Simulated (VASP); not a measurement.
# KRb2RhF6 (Fm-3m) in VASP: further runs

Runs on KRb2RhF6. Level: r2SCAN. Tasks: single point.

Everything below comes from runs of VASP 6.6.1. Logs are shortened: lines on timing, memory, paths and dates and some standing lists are left out, and cuts for length are marked.

## Step 1: The cell of the first run

The structure is cubic, space group Fm-3m (No. 225). Conventional cell: a = 8.723 Å, b = 8.723 Å, c = 8.723 Å, α = 90.00°, β = 90.00°, γ = 90.00°. Within 3.2 Å of K (site symmetry m-3m) lie 6 F at 2.40 Å. Within 4.1 Å of Rb (site symmetry -43m) lie 12 F at 3.09 Å and 4 K at 3.78 Å and 4 Rh at 3.78 Å. Within 2.6 Å of Rh (site symmetry m-3m) lie 6 F at 1.96 Å. F (site symmetry 4mm) has 1 Rh at 1.96 Å and 1 K at 2.40 Å within 2.6 Å.

## Step 2: Single point, r2SCAN

POSCAR reads:

```
KRb2RhF6
1.0
    0.0000000000      4.3613064100      4.3613064100
    4.3613064100      0.0000000000      4.3613064100
    4.3613064100      4.3613064100      0.0000000000
K Rb Rh F
1 2 1 6
Direct
    0.5000000000      0.5000000000      0.5000000000
    0.2500000000      0.2500000000      0.2500000000
    0.7500000000      0.7500000000      0.7500000000
    0.0000000000      0.0000000000      0.0000000000
    0.7748267975      0.2251732025      0.2251732025
    0.2251732025      0.7748267975      0.2251732025
    0.2251732025      0.7748267975      0.7748267975
    0.7748267975      0.2251732025      0.7748267975
    0.2251732025      0.2251732025      0.7748267975
    0.7748267975      0.7748267975      0.2251732025
```

INCAR.step1 reads:

```
SYSTEM = KRb2RhF6
ALGO = Normal
EDIFF = 1E-5
ENCUT = 660
GGA = PE
GGA_COMPAT = .False.
ISMEAR = -1
LASPH = .True.
LCHARG = .False.
LREAL = .False.
LWAVE = .True.
NBANDS = 53
NELM = 120
PREC = Accurate
SIGMA = 0.02
```

INCAR.step2 reads:

```
SYSTEM = KRb2RhF6
ALGO = Normal
EDIFF = 1E-6
ENCUT = 660
GGA_COMPAT = .False.
ISIF = 2
ISMEAR = -1
ISTART = 1
LASPH = .True.
LCHARG = .False.
LMIXTAU = .True.
LREAL = .False.
LWAVE = .False.
METAGGA = R2SCAN
NBANDS = 53
NELM = 120
PREC = Accurate
SIGMA = 0.02
```

KPOINTS reads:

```
k-points
0
Gamma
  6 6 6
  0 0 0
```

Potentials or basis: VASP PAW PBE potentials, release 64 (K_sv, Rb_sv, Rh_pv, F).

On the command line:

```console
cat potpaw_PBE.64/K_sv/POTCAR potpaw_PBE.64/Rb_sv/POTCAR potpaw_PBE.64/Rh_pv/POTCAR potpaw_PBE.64/F/POTCAR > POTCAR
cp INCAR.step1 INCAR
mpirun -np 1 vasp_std > vasp.out
cp INCAR.step2 INCAR
mpirun -np 1 vasp_std > vasp.out
```

OUTCAR:

```text
SYSTEM = KRb2RhF6
   EDIFF = 1E-6
   ENCUT = 660
   ISIF = 2
   ISMEAR = -1
   ISTART = 1
   LASPH = .True.
   LREAL = .False.
   METAGGA = R2SCAN
   NELM = 120
   PREC = Accurate

 ion  position               nearest neighbor table
   1  0.500  0.500  0.500-   5 2.40   6 2.40   7 2.40   8 2.40   9 2.40  10 2.40   2 3.78   2 3.78
                             2 3.78   3 3.78   3 3.78   3 3.78   3 3.78   2 3.78
   2  0.250  0.250  0.250-   5 3.09   8 3.09  10 3.09   6 3.09   7 3.09  10 3.09   7 3.09   8 3.09
                             9 3.09   5 3.09   6 3.09   9 3.09   4 3.78   4 3.78   4 3.78   1 3.78
   3  0.750  0.750  0.750-   7 3.09   8 3.09  10 3.09   5 3.09   6 3.09  10 3.09   5 3.09   8 3.09
                             9 3.09   6 3.09   7 3.09   9 3.09   1 3.78   1 3.78   4 3.78   1 3.78
   4  0.000  0.000  0.000-   5 1.96   6 1.96   7 1.96   8 1.96   9 1.96  10 1.96   3 3.78   3 3.78
                             3 3.78   2 3.78   2 3.78   2 3.78   3 3.78   2 3.78
   5  0.775  0.225  0.225-   4 1.96   1 2.40   3 3.09   2 3.09   3 3.09   2 3.09
   6  0.225  0.775  0.225-   4 1.96   1 2.40   3 3.09   2 3.09   3 3.09   2 3.09
   7  0.225  0.775  0.775-   4 1.96   1 2.40   3 3.09   3 3.09   2 3.09   2 3.09
   8  0.775  0.225  0.775-   4 1.96   1 2.40   3 3.09   3 3.09   2 3.09   2 3.09
   9  0.225  0.225  0.775-   4 1.96   1 2.40   3 3.09   2 3.09   3 3.09   2 3.09
  10  0.775  0.775  0.225-   4 1.96   1 2.40   3 3.09   3 3.09   2 3.09   2 3.09

  LATTYP: Found a face centered cubic cell.
 ALAT       =     8.7226128200

  Lattice vectors:

 A1 = (   0.0000000000,   4.3613064100,   4.3613064100)
 A2 = (   4.3613064100,   0.0000000000,   4.3613064100)
 A3 = (   4.3613064100,   4.3613064100,   0.0000000000)

Analysis of symmetry for initial positions (statically):
=====================================================================
 Subroutine PRICEL returns:
 Original cell was already a primitive cell.

 Routine SETGRP: Setting up the symmetry group for a
 face centered cubic supercell.

 Subroutine GETGRP returns: Found 48 space group operations
 (whereof 48 operations were pure point group operations)
 out of a pool of 48 trial point group operations.

The static configuration has the point symmetry O_h .

Analysis of symmetry for dynamics (positions and initial velocities):
=====================================================================
 Subroutine PRICEL returns:
 Original cell was already a primitive cell.

 Routine SETGRP: Setting up the symmetry group for a
 face centered cubic supercell.

 Subroutine GETGRP returns: Found 48 space group operations
 (whereof 48 operations were pure point group operations)
 out of a pool of 48 trial point group operations.

The dynamic configuration has the point symmetry O_h .

 Subroutine INISYM returns: Found 48 space group operations
 (whereof 48 operations are pure point group operations),
 and found     1 'primitive' translations

----------------------------------------------------------------------------------------

                                     Primitive cell

  volume of cell :     165.9128

  direct lattice vectors                    reciprocal lattice vectors
     0.000000000  4.361306410  4.361306410    -0.114644548  0.114644548  0.114644548
     4.361306410  0.000000000  4.361306410     0.114644548 -0.114644548  0.114644548
     4.361306410  4.361306410  0.000000000     0.114644548  0.114644548 -0.114644548

  length of vectors
     6.167818675  6.167818675  6.167818675     0.198570181  0.198570181  0.198570181

  position of ions in fractional coordinates (direct lattice)
     0.500000000  0.500000000  0.500000000
     0.250000000  0.250000000  0.250000000
     0.750000000  0.750000000  0.750000000
     0.000000000  0.000000000  0.000000000
     0.774826797  0.225173203  0.225173203
     0.225173203  0.774826797  0.225173203
     0.225173203  0.774826797  0.774826797
     0.774826797  0.225173203  0.774826797
     0.225173203  0.225173203  0.774826797
     0.774826797  0.774826797  0.225173203

  ion indices of the primitive-cell ions
   primitive index   ion index
                 1           1
                 2           2
                 3           3
                 4           4
                 5           5
                 6           6
                 7           7
                 8           8
                 9           9
                10          10

----------------------------------------------------------------------------------------

 KPOINTS: k-points

Automatic generation of k-mesh.
 Grid dimensions read from file:
 generate k-points for:    6    6    6

 Generating k-lattice:

  Cartesian coordinates                     Fractional coordinates (reciprocal lattice)
    -0.019107425  0.019107425  0.019107425     0.166666667  0.000000000  0.000000000
     0.019107425 -0.019107425  0.019107425     0.000000000  0.166666667  0.000000000
     0.019107425  0.019107425 -0.019107425     0.000000000  0.000000000  0.166666667

  Length of vectors
     0.033095030  0.033095030  0.033095030

  Shift w.r.t. Gamma in fractional coordinates (k-lattice)
     0.000000000  0.000000000  0.000000000

 Subroutine IBZKPT returns following result:
 ===========================================

 Found     16 irreducible k-points:

 Following reciprocal coordinates:
            Coordinates               Weight
  0.000000  0.000000  0.000000      1.000000
  0.166667  0.000000  0.000000      8.000000
  0.333333  0.000000  0.000000      8.000000
  0.500000  0.000000  0.000000      4.000000
  0.166667  0.166667  0.000000      6.000000
  0.333333  0.166667  0.000000     24.000000
[... 8 lines left out ...]
 -0.333333  0.333333  0.166667     24.000000
 -0.333333  0.500000  0.166667     12.000000
   k-points           NKPTS =     16   k-points in BZ     NKDIM =     16   number of bands    NBANDS=     53
   number of dos      NEDOS =    301   number of ions     NIONS =     10
   total plane-waves  NPLWV = 157464
   dimension x,y,z NGX =    54 NGY =   54 NGZ =   54
   dimension x,y,z NGXF=   108 NGYF=  108 NGZF=  108
   ions per type =               1   2   1   6
   NGX,Y,Z   is equivalent  to a cutoff of  14.56, 14.56, 14.56 a.u.
   NGXF,Y,Z  is equivalent  to a cutoff of  29.11, 29.11, 29.11 a.u.
 SYSTEM =  KRb2RhF6
   PREC   = accura    normal or accurate (medium, high low for compatibility)
   ISTART =      1    job   : 0-new  1-cont  2-samecut
   ICHARG =      0    charge: 1-file 2-atom 10-const
   ISPIN  =      1    spin polarized calculation?
   LNONCOLLINEAR =      F non collinear calculations
   LSORBIT =      F    spin-orbit coupling
   LASPH  =      T    aspherical Exc in radial PAW
   ENCUT  =  660.0 eV  48.51 Ry    6.96 a.u.  12.92 12.92 12.92*2*pi/ulx,y,z
   NELM   =    120;   NELMIN=  2; NELMDL=  0     # of ELM steps
   EDIFF  = 0.1E-05   stopping-criterion for ELM
   LREAL  =      F    real-space projection
   EDIFFG = 0.1E-04   stopping-criterion for IOM
   NSW    =      0    number of steps for IOM
   IBRION =     -1    ionic relax: 0-MD 1-quasi-New 2-CG
   NFREE  =      0    steps in history (QN), initial steepest desc. (CG)
   ISIF   =      2    stress and relaxation
   ISYM   =      2    0-nonsym 1-usesym 2-fastsym
   POTIM  = 0.5000    time-step for ionic-motion
   TEBEG  =    0.0;   TEEND  =   0.0 temperature during run
   PSTRESS=    0.0 pullay stress
   NELECT =      84.0000    total number of electrons
   NUPDOWN=      -1.0000    fix difference up-down
   EMIN   =  10.00;   EMAX   =-10.00  energy-range for DOS
   EFERMI =   0.00;   METHOD = LEGACY
   ISMEAR =    -1;   SIGMA  =   0.02  broadening in eV -4-tet -1-fermi 0-gaus
   EFERMI_NEDOS =   21; number of points for ismear=-14 and -15
   IALGO  =     38    algorithm
   IMIX   =      4    mixing-type and parameters
     AMIX     =   0.40;   BMIX     =  1.00
     AMIX_MAG =   1.60;   BMIX_MAG =  1.00
  volume/ion in A,a.u.               =      16.59       111.96
  Fermi-wavevector in a.u.,A,eV,Ry     =   1.304792  2.465700 23.163681  1.702482
  Thomas-Fermi vector in A             =   2.435704
   LORBIT       =      0    0 simple, 1 ext, 2 COOP (PROOUT), +10 PAW based schemes
   METAGGA = R2SCAN    functional components
   LHFCALC =     F    Hartree Fock is set to
   AEXX    =    0.0000 exact exchange contribution
   IVDW    =     0    specifies the selected vdW correction
   LEPSILON=     F    determine dielectric tensor
   LRPA    =     F    only Hartree local field effects (RPA)
 non-spin polarized calculation
  energy-cutoff  :      660.00
  volume of cell :      165.91
 maximum number of plane-waves:      6418
 NGX is ok and might be reduce to    54
   NGX = 25   NGY = 25   NGZ = 25

 number of electron      83.9999982 magnetization

 Free energy of the ion-electron system (eV)
  ---------------------------------------------------
  ext. energy  EPLUGINS =         0.00000000
  ---------------------------------------------------
  free energy    TOTEN  =      -102.71722623 eV

  energy without entropy =     -102.71722623  energy(sigma->0) =     -102.71722623

 E-fermi :   0.9921     XC(G=0):  -9.7344

 val. band max:        0.5167749987   @ k =   0.5000   0.5000   0.0000
 cond. band min:       3.4198581079   @ k =   0.5000   0.5000   0.0000
 fundamental gap:      2.9030831092
 Fermi energy:         0.9920546342

 k-point     1 :       0.0000    0.0000    0.0000
  band No.  band energies     occupation
      1     -47.0307      2.00000
      2     -47.0307      2.00000
      3     -47.0307      2.00000
      4     -28.4243      2.00000
      5     -25.8125      2.00000
      6     -25.7534      2.00000
[... 45 lines left out ...]
     52       9.4046      0.00000
     53       9.4046      0.00000
[... 838 lines left out ...]
     52       9.6420      0.00000
     53      10.1930      0.00000

------------------------ aborting loop because EDIFF is reached ----------------------------------------

  FORCE on cell =-STRESS in cart. coord.  units (eV):
  Direction    XX          YY          ZZ          XY          YZ          ZX
  --------------------------------------------------------------------------------------
  -------------------------------------------------------------------------------------
  Total        3.3401194      3.3401194      3.3401194      0.0000000      0.0000000     -0.0000000
  in kB       32.2546827     32.2546827     32.2546827      0.0000000      0.0000000     -0.0000000
  external PRESSURE =      32.2546827 kB  Pullay stress =       0.0000000 kB

 VOLUME and BASIS-vectors are now :
 -----------------------------------------------------------------------------
  energy-cutoff  :      660.00
  volume of cell :      165.91
      direct lattice vectors                 reciprocal lattice vectors
     0.000000000  4.361306410  4.361306410    -0.114644548  0.114644548  0.114644548
     4.361306410  0.000000000  4.361306410     0.114644548 -0.114644548  0.114644548
     4.361306410  4.361306410  0.000000000     0.114644548  0.114644548 -0.114644548

 POSITION                                       TOTAL-FORCE (eV/Angst)
 -----------------------------------------------------------------------------------
      4.36131      4.36131      4.36131        -0.000000      0.000000     -0.000000
      2.18065      2.18065      2.18065        -0.000000      0.000000     -0.000000
      6.54196      6.54196      6.54196        -0.000000      0.000000     -0.000000
      0.00000      0.00000      0.00000        -0.000000      0.000000     -0.000000
      1.96410      4.36131      4.36131         0.064559      0.000000      0.000000
      4.36131      1.96410      4.36131        -0.000000      0.064559      0.000000
      6.75851      4.36131      4.36131        -0.064559      0.000000      0.000000
      4.36131      6.75851      4.36131        -0.000000     -0.064559      0.000000
      4.36131      4.36131      1.96410        -0.000000      0.000000      0.064559
      4.36131      4.36131      6.75851        -0.000000      0.000000     -0.064559
 -----------------------------------------------------------------------------------
    total drift:                                0.000000      0.000000      0.000000

  FREE ENERGIE OF THE ION-ELECTRON SYSTEM (eV)
  ---------------------------------------------------
  free  energy   TOTEN  =      -102.7172262327 eV

  energy  without entropy=     -102.7172262327  energy(sigma->0) =     -102.71722623
```

It took 30 min on 1 thread of Oxide Virtual Turin-like, shared host; peak memory 0.5 GiB.

What came out:

* Free energy: -102.7172 eV
* Pressure: 3.2 GPa
* Largest force: 0.065 eV/Å
* Band gap on the k mesh: 2.90 eV

Forces in eV/Å, atoms in the order of the input:
```
K    0.000  0.000  0.000
Rb   0.000  0.000  0.000
Rb   0.000  0.000  0.000
Rh   0.000  0.000  0.000
F    0.065  0.000  0.000
F    0.000  0.065  0.000
F   -0.065  0.000  0.000
F    0.000 -0.065  0.000
F    0.000  0.000  0.065
F    0.000  0.000 -0.065
```

Caveat: the cell stands under pressure; the PAW data sets were made with another functional, which shifts forces and pressure a little. r2SCAN opens gaps a little over a GGA but as a rule still falls short of measured ones.

## Step 3: Single point, r2SCAN

This run uses another cell than the first one, of 16.94 Å³/atom.

POSCAR reads:

```
KRb2RhF6
1.0
    0.0000000000      4.3920208500      4.3920208500
    4.3920208500      0.0000000000      4.3920208500
    4.3920208500      4.3920208500      0.0000000000
K Rb Rh F
1 2 1 6
Direct
    0.5000000000      0.5000000000      0.5000000000
    0.2500000000      0.2500000000      0.2500000000
    0.7500000000      0.7500000000      0.7500000000
    0.0000000000      0.0000000000      0.0000000000
    0.7757476200      0.2242523800      0.2242523800
    0.2242523800      0.7757476200      0.2242523800
    0.2242523800      0.7757476200      0.7757476200
    0.7757476200      0.2242523800      0.7757476200
    0.2242523800      0.2242523800      0.7757476200
    0.7757476200      0.7757476200      0.2242523800
```

INCAR.step1 reads:

```
SYSTEM = KRb2RhF6
  PREC = Accurate
  ENCUT = 660
  ISMEAR = -1
  SIGMA = 0.02
  LREAL = .False.
  LASPH = .True.
  NELM = 120
  NBANDS = 53
  GGA = PE
  ALGO = Normal
  EDIFF = 1E-5
  LWAVE = .True.
  LCHARG = .False.
  GGA_COMPAT = .False.
```

INCAR.step2 reads:

```
SYSTEM = KRb2RhF6
  PREC = Accurate
  ENCUT = 660
  EDIFF = 1E-6
  ISMEAR = -1
  SIGMA = 0.02
  LREAL = .False.
  LASPH = .True.
  NELM = 120
  ALGO = Normal
  ISIF = 2
  LWAVE = .False.
  LCHARG = .False.
  METAGGA = R2SCAN
  LMIXTAU = .True.
  NBANDS = 53
  ISTART = 1
  GGA_COMPAT = .False.
```

KPOINTS reads:

```
Automatic mesh
0
Gamma
  6 6 6
  0 0 0
```

Potentials or basis: VASP PAW PBE potentials, release 64 (K_sv, Rb_sv, Rh_pv, F).

On the command line:

```console
cat potpaw_PBE.64/K_sv/POTCAR potpaw_PBE.64/Rb_sv/POTCAR potpaw_PBE.64/Rh_pv/POTCAR potpaw_PBE.64/F/POTCAR > POTCAR
cp INCAR.step1 INCAR
mpirun -np 1 vasp_std > vasp.out
cp INCAR.step2 INCAR
mpirun -np 1 vasp_std > vasp.out
```

Run time: 25 min. Hardware: 1 thread of Oxide Virtual Turin-like, shared host; peak memory 0.5 GiB.

The run converged. Its results:

| Property | Result |
| --- | --- |
| Free energy | -102.7796 eV |
| Pressure | 2.0 GPa |
| Largest force | 0.066 eV/Å |
| Band gap on the k mesh | 2.86 eV |

Forces in eV/Å, atoms in the order of the input:
```
K    0.000  0.000  0.000
Rb   0.000  0.000  0.000
Rb   0.000  0.000  0.000
Rh   0.000  0.000  0.000
F    0.066  0.000  0.000
F    0.000  0.066  0.000
F   -0.066  0.000  0.000
F    0.000 -0.066  0.000
F    0.000  0.000  0.066
F    0.000  0.000 -0.066
```

Levels at points of the mesh, in eV from the valence-band top:
```csv
k point,band 40,band 41,band 42,band 43,band 44,band 45
"(0.00, 0.00, 0.00)",-0.13,-0.13,-0.13,2.98,2.98,4.71
"(0.50, 0.00, 0.00)",-0.09,-0.06,-0.06,3.13,3.13,6.80
"(0.50, 0.50, 0.00)",-0.18,0.00,0.00,2.86,3.00,6.76
```

Caveat: the PAW data sets were made with another functional, which shifts forces and pressure a little.
